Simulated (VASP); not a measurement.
# TiTe₂: convergence, relaxation of the cell

TiTe₂, P1 (no. 1), 3 atoms in the cell. PBE, relaxation of the cell; PAW potentials Te, Ti_sv (PBE set). VASP 6.6.1.

Wanted: cell lengths a, b, c within 0.2 %; volume within 0.4 %.

The series start from Relaxations run in a row: 2; Cutoff ENCUT (eV): 400; Force threshold EDIFFG (eV/Å): -0.01; Relaxation method: conjugate gradient, POTIM 0.5; Precision mode: Accurate. Each series keeps the choices made before it, and each single choice may use up half of a tolerance. Times cover all steps of a run.

## Relaxations run in a row

| Relaxations run in a row | Cell lengths a, b, c, largest deviation against the largest value | Volume (Å³/atom) | Time (s) |
|---|---|---|---|
| 1 | 0 % | 27.51 | 187 |
| 2 | 0 % | 27.51 | 199 |
| 3 (reference) | 0 % | 27.51 | 235 |

Chosen: 1, the loosest value from which every tighter one stays within half of the tolerance.

## Cutoff ENCUT (eV)

| Cutoff ENCUT (eV) | Cell lengths a, b, c, largest deviation against the largest value | Volume (Å³/atom) | Time (s) |
|---|---|---|---|
| 250 | 1.4 % | 27.06 | 78 |
| 300 | 0.32 % | 27.49 | 86 |
| 350 | 0.47 % | 27.43 | 91 |
| 400 | 0.33 % | 27.51 | 187 |
| 450 | 0.11 % | 27.59 | 190 |
| 500 | 0.0045 % | 27.63 | 242 |
| 550 (reference) | 0 % | 27.63 | 305 |

Chosen: 500.

## Force threshold EDIFFG (eV/Å)

| Force threshold EDIFFG (eV/Å) | Cell lengths a, b, c, largest deviation against the largest value | Volume (Å³/atom) | Time (s) |
|---|---|---|---|
| -0.05 | 0.5 % | 27.44 | 123 |
| -0.02 | 0.33 % | 27.56 | 171 |
| -0.01 | 0.015 % | 27.63 | 242 |
| -0.005 | 0.021 % | 27.64 | 350 |
| -0.002 (reference) | 0 % | 27.64 | 341 |

Chosen: -0.01.

## Relaxation method

| Relaxation method | Cell lengths a, b, c, largest deviation against the largest value | Volume (Å³/atom) | Time (s) |
|---|---|---|---|
| conjugate gradient, POTIM 0.5 | 0 % | 27.63 | 242 |
| conjugate gradient, POTIM 0.2 | 0.025 % | 27.64 | 180 |
| conjugate gradient, POTIM 1.0 | 0.052 % | 27.65 | 187 |
| quasi-Newton, POTIM 0.5 | 0.14 % | 27.6 | 152 |
| quasi-Newton, POTIM 0.5, at least 5 electronic steps | 0.14 % | 27.6 | 158 |
| velocity quench, POTIM 0.1 | 0.22 % | 27.57 | 224 |

Chosen: conjugate gradient, POTIM 0.2; it saves 62.0 s of 242, less than 30 %.

## Precision mode

| Precision mode | Cell lengths a, b, c, largest deviation against the largest value | Volume (Å³/atom) | Time (s) |
|---|---|---|---|
| Accurate | 0 % | 27.64 | 180 |
| Normal | 0.0056 % | 27.64 | 95 |
| High | 0.0078 % | 27.64 | 139 |

Chosen: Normal, the fastest of those that stay within half of the tolerance.

## All choices together

| Input | Cell lengths a, b, c, largest deviation against the largest value | Volume (Å³/atom) | Time (s) |
|---|---|---|---|
| EDIFF and PREC left to the program (naive) | no result | no result | 137 |
| chosen settings | 0.035 % | 27.64 | 95 |
| reference settings throughout | 0 % | 27.64 | 460 |

The tolerance is met.

Values of the reference run: Cell lengths a, b, c: 3.8, 3.8, 6.631 Å.

## The input

INCAR.step1:
```
ALGO = Normal
EDIFF = 1E-7
EDIFFG = -0.01
ENCUT = 500
IBRION = 2
ISIF = 3
ISMEAR = 0
KPAR = 4
LASPH = T
LCHARG = F
LREAL = F
LWAVE = F
NELM = 100
NSW = 60
POTIM = 0.2
PREC = Normal
SIGMA = 0.05
```

INCAR.step2, as INCAR.step1 but for:
```
- EDIFFG = -0.01
- IBRION = 2
- ISIF = 3
- NSW = 60
- POTIM = 0.2
+ ISIF = 2
+ NSW = 0
```

KPOINTS:
```
k-points
0
Gamma
  6 6 3
```

POSCAR.step1:
```
TiTe2
1.0
    3.8670480000     -0.0111270000     -0.0047720000
   -1.9431600000      3.3769280000      0.0229470000
   -0.0082100000      0.0408460000      6.6544300000
Te Ti
2 1
Direct
    0.3413490000      0.6672200000      0.7369330000
    0.6600040000      0.3347740000      0.2631510000
   -0.0013520000     -0.0019940000     -0.0000850000
```

POSCAR.step2:
```
TiTe2
1.0
    3.7986212156     -0.0003250443      0.0110775874
   -1.8993669804      3.2907752243     -0.0042585907
    0.0184668342      0.0026544921      6.6329085624
Te Ti
2 1
Direct
    0.3362724551      0.6670801509      0.7434809160
    0.6637704695      0.3329838261      0.2565081902
    0.9999580754      0.9999360230      0.0000098938
```

Commands (each step's output is kept before the next begins):
```
cat potpaw_PBE.64/Te/POTCAR potpaw_PBE.64/Ti_sv/POTCAR > POTCAR
cp INCAR.step1 INCAR
cp POSCAR.step1 POSCAR
mpirun -np 4 vasp_std > vasp.out
cp CONTCAR POSCAR
cp INCAR.step2 INCAR
cp POSCAR.step2 POSCAR
mpirun -np 4 vasp_std > vasp.out
```

Limits: the start was distorted on purpose (volume up by 6 %, random strain, atoms moved at random), so the space group given is the start's and not the crystal's; the crystal is layered and the functional holds no dispersion, so the layer spacing and the volume aren't physical.

The chosen input took VASP 6.6.1 95 s on 4 cores (Intel Xeon Platinum 8488C (Sapphire Rapids)), a shared host.

## An input that fails: cell relaxed at a low cutoff

It runs to its end, but against the unchanged starting input it is off by 1.5 % in the cell lengths a, b, c, 2.6 % in the volume.

Changes against the starting input:
```
(all steps)
- PREC = Accurate
- ENCUT = 400
+ PREC = Low
+ ENCUT = 250
(POSCAR.step3)
-    3.7965785752     -0.0003444565      0.0107933014
-   -1.8983750584      3.2885241686     -0.0040811318
-    0.0180903947      0.0027070144      6.6102582320
+    3.7771615099     -0.0006627140      0.0008407828
+   -1.8889718556      3.2698649297      0.0019667487
+    0.0012236191      0.0048158213      6.5104034525
-    0.3362260600      0.6671557679      0.7425107959
-    0.6637979647      0.3328805218      0.2574841514
-    0.9999769752      0.9999637103      0.0000040527
+    0.3340570889      0.6674078489      0.7380687081
+    0.6658986258      0.3325229738      0.2619218462
+    0.0000452852      0.0000691773      0.0000084457
```
